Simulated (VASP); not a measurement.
# Nb2Ru (Fmmm) in VASP: single point with r2SCAN

Aim: the single point of Nb2Ru with r2SCAN.

Everything below comes from runs of VASP 6.6.1. Logs are shortened: lines on timing, memory, paths and dates and some standing lists are left out, and cuts for length are marked.

### 1 The cell of the first run

Symmetry: Fmmm, No. 69, orthorhombic system. The conventional cell has a = 3.288 Å, b = 4.659 Å, c = 13.244 Å, α = 90.00°, β = 90.00°, γ = 90.00°. Nb (site symmetry mm2) has 4 Ru at 2.69 to 3.15 Å and 10 Nb at 2.85 to 3.33 Å within 3.5 Å. Within 3.5 Å of Ru (site symmetry mmm) lie 8 Nb at 2.69 to 3.15 Å and 6 Ru at 2.85 to 3.29 Å.

### 2 Single point, r2SCAN

POSCAR

```
Nb2Ru
1.0
    0.0000000000      2.3296540000      6.6221880000
    1.6437660000      0.0000000000      6.6221880000
    1.6437660000      2.3296540000      0.0000000000
Nb Ru
2 1
Direct
    0.3395950000      0.3395950000      0.6604050000
    0.6604050000      0.6604050000      0.3395950000
    0.0000000000      0.0000000000      0.0000000000
```

INCAR.step1

```
SYSTEM = Nb2Ru
ALGO = Normal
EDIFF = 1E-4
ENCUT = 520
GGA = PE
ISMEAR = -1
LASPH = .True.
LCHARG = .False.
LREAL = .False.
LWAVE = .True.
NBANDS = 27
NELM = 80
PREC = Accurate
SIGMA = 0.05
```

INCAR.step2

```
SYSTEM = Nb2Ru
ALGO = Normal
EDIFF = 1E-6
ENCUT = 520
ISIF = 2
ISMEAR = -1
ISTART = 1
LASPH = .True.
LCHARG = .False.
LMIXTAU = .True.
LREAL = .False.
LWAVE = .False.
METAGGA = R2SCAN
NBANDS = 27
NELM = 80
PREC = Accurate
SIGMA = 0.05
```

KPOINTS

```
k-points
0
Gamma
  10 10 10
  0 0 0
```

Potentials or basis: VASP PAW PBE potentials, release 64 (Nb_sv, Ru_pv).

On the command line:

```
cat potpaw_PBE.64/Nb_sv/POTCAR potpaw_PBE.64/Ru_pv/POTCAR > POTCAR
cp INCAR.step1 INCAR
mpirun -np 1 vasp_std > vasp.out
cp INCAR.step2 INCAR
mpirun -np 1 vasp_std > vasp.out
```

OUTCAR:

```text
SYSTEM = Nb2Ru
   EDIFF = 1E-6
   ENCUT = 520
   ISIF = 2
   ISMEAR = -1
   ISTART = 1
   LASPH = .True.
   LREAL = .False.
   METAGGA = R2SCAN
   NELM = 80
   PREC = Accurate

 ion  position               nearest neighbor table
   1  0.340  0.340  0.660-   3 2.69   3 2.69   2 2.89   2 2.89   3 3.15   3 3.15
   2  0.660  0.660  0.340-   3 2.69   3 2.69   1 2.89   1 2.89   3 3.15   3 3.15
   3  0.000  0.000  0.000-   2 2.69   2 2.69   1 2.69   1 2.69   1 3.15   2 3.15   2 3.15   1 3.15

  LATTYP: Found a face centered orthorhombic cell.
 ALAT       =     3.2875320000
 B/A-ratio  =     1.4172662046
 C/A-ratio  =     4.0286683141

  Lattice vectors:

 A1 = (   0.0000000000,   2.3296540000,   6.6221880000)
 A2 = (   1.6437660000,   0.0000000000,   6.6221880000)
 A3 = (   1.6437660000,   2.3296540000,   0.0000000000)

Analysis of symmetry for initial positions (statically):
=====================================================================
 Subroutine PRICEL returns:
 Original cell was already a primitive cell.

 Routine SETGRP: Setting up the symmetry group for a
 face centered orthorhombic supercell.

 Subroutine GETGRP returns: Found  8 space group operations
 (whereof  8 operations were pure point group operations)
 out of a pool of  8 trial point group operations.

The static configuration has the point symmetry D_2h.

Analysis of symmetry for dynamics (positions and initial velocities):
=====================================================================
 Subroutine PRICEL returns:
 Original cell was already a primitive cell.

 Routine SETGRP: Setting up the symmetry group for a
 face centered orthorhombic supercell.

 Subroutine GETGRP returns: Found  8 space group operations
 (whereof  8 operations were pure point group operations)
 out of a pool of  8 trial point group operations.

The dynamic configuration has the point symmetry D_2h.

 Subroutine INISYM returns: Found  8 space group operations
 (whereof  8 operations are pure point group operations),
 and found     1 'primitive' translations

----------------------------------------------------------------------------------------

                                     Primitive cell

  volume of cell :      50.7181

  direct lattice vectors                    reciprocal lattice vectors
     0.000000000  2.329654000  6.622188000    -0.304179549  0.214624146  0.075503746
[... 80 lines left out ...]
   ISTART =      1    job   : 0-new  1-cont  2-samecut
   ICHARG =      0    charge: 1-file 2-atom 10-const
   ISPIN  =      1    spin polarized calculation?
   LNONCOLLINEAR =      F non collinear calculations
   LSORBIT =      F    spin-orbit coupling
   LASPH  =      T    aspherical Exc in radial PAW
   ENCUT  =  520.0 eV  38.22 Ry    6.18 a.u.  13.05 12.69  5.30*2*pi/ulx,y,z
   NELM   =     80;   NELMIN=  2; NELMDL=  0     # of ELM steps
   EDIFF  = 0.1E-05   stopping-criterion for ELM
   LREAL  =      F    real-space projection
   EDIFFG = 0.1E-04   stopping-criterion for IOM
   NSW    =      0    number of steps for IOM
   IBRION =     -1    ionic relax: 0-MD 1-quasi-New 2-CG
   NFREE  =      0    steps in history (QN), initial steepest desc. (CG)
   ISIF   =      2    stress and relaxation
   ISYM   =      2    0-nonsym 1-usesym 2-fastsym
   POTIM  = 0.5000    time-step for ionic-motion
   TEBEG  =    0.0;   TEEND  =   0.0 temperature during run
   PSTRESS=    0.0 pullay stress
   NELECT =      40.0000    total number of electrons
   NUPDOWN=      -1.0000    fix difference up-down
   EMIN   =  10.00;   EMAX   =-10.00  energy-range for DOS
   EFERMI =   0.00;   METHOD = LEGACY
   ISMEAR =    -1;   SIGMA  =   0.05  broadening in eV -4-tet -1-fermi 0-gaus
   EFERMI_NEDOS =   21; number of points for ismear=-14 and -15
   IALGO  =     38    algorithm
   IMIX   =      4    mixing-type and parameters
     AMIX     =   0.40;   BMIX     =  1.00
     AMIX_MAG =   1.60;   BMIX_MAG =  1.00
  volume/ion in A,a.u.               =      16.91       114.09
  Fermi-wavevector in a.u.,A,eV,Ry     =   1.512541  2.858288 31.127145  2.287781
  Thomas-Fermi vector in A             =   2.622452
   LORBIT       =      0    0 simple, 1 ext, 2 COOP (PROOUT), +10 PAW based schemes
   METAGGA = R2SCAN    functional components
   LHFCALC =     F    Hartree Fock is set to
   AEXX    =    0.0000 exact exchange contribution
   IVDW    =     0    specifies the selected vdW correction
   LEPSILON=     F    determine dielectric tensor
   LRPA    =     F    only Hartree local field effects (RPA)
 non-spin polarized calculation
  energy-cutoff  :      520.00
  volume of cell :       50.72
 maximum number of plane-waves:      1381
 NGX is ok and might be reduce to    54
   NGX = 25   NGY = 25   NGZ = 11

 number of electron      40.0000001 magnetization

 Free energy of the ion-electron system (eV)
  ---------------------------------------------------
  ext. energy  EPLUGINS =         0.00000000
  ---------------------------------------------------
  free energy    TOTEN  =       -75.42301584 eV

  energy without entropy =      -75.39735473  energy(sigma->0) =      -75.41018528

 E-fermi :  11.4172     XC(G=0): -13.9783

 val. band max:       11.4164495406   @ k =   0.4000   0.0000   0.0000
 cond. band min:      11.4173208136   @ k =   0.4000   0.2000   0.2000
 fundamental gap:      0.0008712731
 Fermi energy:        11.4171909744

 k-point     1 :       0.0000    0.0000    0.0000
  band No.  band energies     occupation
      1     -45.1537      2.00000
      2     -45.0364      2.00000
      3     -32.6961      2.00000
      4     -32.5340      2.00000
      5     -32.3134      2.00000
      6     -20.8610      2.00000
[... 709 lines left out ...]
     26      14.3598      0.00000
     27      14.7087      0.00000

 [... further k-points ...]
[... 5 lines left out ...]
  --------------------------------------------------------------------------------------
  -------------------------------------------------------------------------------------
  Total       -1.6778106     -1.4898500     -1.8067968      0.0000000      0.0000000      0.0000000
  in kB      -53.0017986    -47.0641484    -57.0764541      0.0000000      0.0000000      0.0000000
  external PRESSURE =     -52.3808003 kB  Pullay stress =       0.0000000 kB

 VOLUME and BASIS-vectors are now :
 -----------------------------------------------------------------------------
  energy-cutoff  :      520.00
  volume of cell :       50.72
      direct lattice vectors                 reciprocal lattice vectors
     0.000000000  2.329654000  6.622188000    -0.304179549  0.214624146  0.075503746
     1.643766000  0.000000000  6.622188000     0.304179549 -0.214624146  0.075503746
     1.643766000  2.329654000  0.000000000     0.304179549  0.214624146 -0.075503746

 POSITION                                       TOTAL-FORCE (eV/Angst)
 -----------------------------------------------------------------------------------
      1.64377      2.32965      4.49772        -0.000000     -0.000000      0.093574
      1.64377      2.32965      8.74665        -0.000000     -0.000000     -0.093574
      0.00000      0.00000      0.00000         0.000000      0.000000      0.000000
 -----------------------------------------------------------------------------------
    total drift:                                0.000000      0.000000      0.000000

  FREE ENERGIE OF THE ION-ELECTRON SYSTEM (eV)
  ---------------------------------------------------
  free  energy   TOTEN  =       -75.4230158355 eV

  energy  without entropy=      -75.3973547304  energy(sigma->0) =      -75.41018528
```

OUTCAR.step1:

```text
SYSTEM = Nb2Ru
   EDIFF = 1E-4
   ENCUT = 520
   GGA = PE
   ISMEAR = -1
   LASPH = .True.
[... 946 lines left out ...]
      1.64377      2.32965      4.49772        -0.000000      0.000000     -0.028599
      1.64377      2.32965      8.74665        -0.000000      0.000000      0.028599
      0.00000      0.00000      0.00000         0.000000     -0.000000      0.000000
 -----------------------------------------------------------------------------------
    total drift:                                0.000000      0.000000      0.000000

  FREE ENERGIE OF THE ION-ELECTRON SYSTEM (eV)
  ---------------------------------------------------
  free  energy   TOTEN  =       -29.9229185379 eV

  energy  without entropy=      -29.8961499019  energy(sigma->0) =      -29.90953422
```

OSZICAR.step1:

```text
N       E                     dE             d eps       ncg     rms          rms(c)
DAV:   1     0.488455990653E+03    0.48846E+03   -0.22865E+04  9242   0.157E+03
DAV:   2     0.864212462060E+00   -0.48759E+03   -0.47866E+03 10525   0.595E+02
DAV:   3    -0.296692557117E+02   -0.30533E+02   -0.29359E+02 16870   0.116E+02
DAV:   4    -0.315073972526E+02   -0.18381E+01   -0.18191E+01 13295   0.225E+01
DAV:   5    -0.316089602951E+02   -0.10156E+00   -0.10135E+00 15372   0.564E+00    0.146E+01
DAV:   6    -0.317371836808E+02   -0.12822E+00   -0.21133E+01 10671   0.226E+01    0.101E+01
DAV:   7    -0.303491025664E+02    0.13881E+01   -0.17133E+01 13187   0.199E+01    0.620E+00
DAV:   8    -0.299091780459E+02    0.43992E+00   -0.26196E+00 12366   0.848E+00    0.153E+00
DAV:   9    -0.299209949198E+02   -0.11817E-01   -0.10675E-01 15031   0.240E+00    0.951E-01
DAV:  10    -0.299231724609E+02   -0.21775E-02   -0.24542E-02 11671   0.116E+00    0.142E-01
DAV:  11    -0.299229838131E+02    0.18865E-03   -0.26747E-03 13938   0.398E-01    0.922E-02
DAV:  12    -0.299229185379E+02    0.65275E-04   -0.33990E-04  8522   0.125E-01
   1 F= -.29922919E+02 E0= -.29909534E+02  d E =-.267686E-01
```

Wall time 31 min (1 thread of Intel Xeon Platinum 8259CL at 2.50GHz (Skylake/Cascade Lake), shared host); peak memory 0.41 GiB.

Results:

| Item | Value |
| --- | --- |
| Free energy | -75.4230 eV |
| Pressure | -5.2 GPa |
| Largest force | 0.094 eV/Å |
| Band gap on the k mesh | zero (band 20 reaches 12.74 eV, above the bottom of band 21 at 10.99 eV) |

Forces in eV/Å, atoms in the order of the input:
```
Nb   0.000  0.000  0.094
Nb   0.000  0.000 -0.094
Ru   0.000  0.000  0.000
```

Stress tensor (GPa, compression positive):
```
-5.30  0.00  0.00
 0.00 -4.71  0.00
 0.00  0.00 -5.71
```

Caveat: the PAW data sets were made with another functional, which shifts forces and pressure a little.
